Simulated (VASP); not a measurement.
## Al4As3N: relaxation of cell and atoms with PBE

Crystal: Al4As3N.

```
Al As N
1.0
     5.39582    0.00000    0.00000
     0.00000   -5.39582    0.00000
     0.00000    0.00000   -5.39582
Al As N
4 3 1
Direct
  0.00000 0.00000 0.00000
  0.50000 0.50000 0.00000
  0.50000 0.00000 0.50000
  0.00000 0.50000 0.50000
  0.75000 0.75000 0.75000
  0.25000 0.25000 0.75000
  0.75000 0.25000 0.25000
  0.25000 0.75000 0.25000
```

The cell comes from a database or a generator and needn't be the stable form of this composition.

The cell isn't the ideal one: 3 of 4 N sites taken by As, cell and atoms relaxed.

```json
{"Program": "VASP 6.6.1", "Task": "relaxation of cell and atoms", "Functional": "PBE", "Potentials or basis": "VASP PAW PBE potentials, release 64 (Al, As, N)", "Cutoff": "600 eV", "k mesh": "6 × 6 × 6", "Occupations": "gaussian, width 0.02 eV", "Spin": "no spin polarisation", "Dipole correction": "no", "Further INCAR settings": "ALGO = Fast; EDIFF = 1e-07; IBRION = 2; EDIFFG = -0.015; NSW = 80; ISIF = 3"}
```

```
Relaxed volume                         : 19.45 Å³/atom
Relaxed cell                           : a = 5.379 Å, b = 5.379 Å, c = 5.379 Å, α = 90.00°, β = 90.00°, γ = 90.00°
Space group after relaxing (to 0.05 Å) : P-43m (No. 215)
Energy gained by relaxing              : 287.9 meV/atom
Ionic steps                            : 8
Pressure after relaxing                : -0.1 GPa
Band gap on the k mesh                 : none (metal or under the smearing width)
```

Step by step:
| step | energy change (eV) | largest force (eV/Å) | pressure (GPa) | volume (Å³) |
| --- | --- | --- | --- | --- |
| 1 | 0.0000 | 3.4519 | 4.91 | 157.10 |
| 2 | -1.5600 | 1.3907 | -5.35 | 171.20 |
| 3 | -1.6093 | 1.0185 | -6.71 | 174.04 |
| 4 | -2.2938 | 0.1740 | -1.03 | 157.25 |
| 5 | -2.2939 | 0.1926 | -0.95 | 157.08 |
| 6 | -2.3027 | 0.0781 | 0.15 | 155.17 |
| 7 | -2.3034 | 0.0193 | -0.10 | 155.58 |
| 8 | -2.3034 | 0.0149 | -0.12 | 155.61 |

Final structure:
```
CELL_PARAMETERS angstrom
5.37872 0.00000 0.00000
0.00000 -5.37872 0.00000
0.00000 0.00000 -5.37872
ATOMIC_POSITIONS crystal
Al 0.03263 0.96737 0.03263
Al 0.46737 0.53263 0.03263
Al 0.46737 0.96737 0.46737
Al 0.03263 0.53263 0.46737
As 0.75000 0.75000 0.75000
As 0.25000 0.25000 0.75000
As 0.75000 0.25000 0.25000
N 0.25000 0.75000 0.25000
```

Levels at points of the mesh, in eV from the Fermi level:
```
           k point  band 12  band 13  band 14  band 15  band 16  band 17  band 18  band 19  band 20  band 21
(0.00, 0.00, 0.00)    -2.52    -2.52    -0.17    -0.17    -0.17    -0.09     0.47     0.47     2.33     2.33
(0.50, 0.00, 0.00)    -2.57    -2.57    -2.40    -1.00    -1.00     1.88     2.08     2.81     3.84     3.90
(0.50, 0.50, 0.00)    -2.58    -2.39    -2.39    -1.04    -0.12     1.99     2.90     3.58     3.58     4.34
(0.50, 0.50, 0.50)    -0.91    -0.91    -0.91    -0.06     0.01     0.01     2.80     2.80     2.80     4.19
```

It took 4.3 min on 1 thread of Intel(R) Xeon(R) 6975P-C (Granite Rapids) (shared host), peak memory 0.4 GiB.
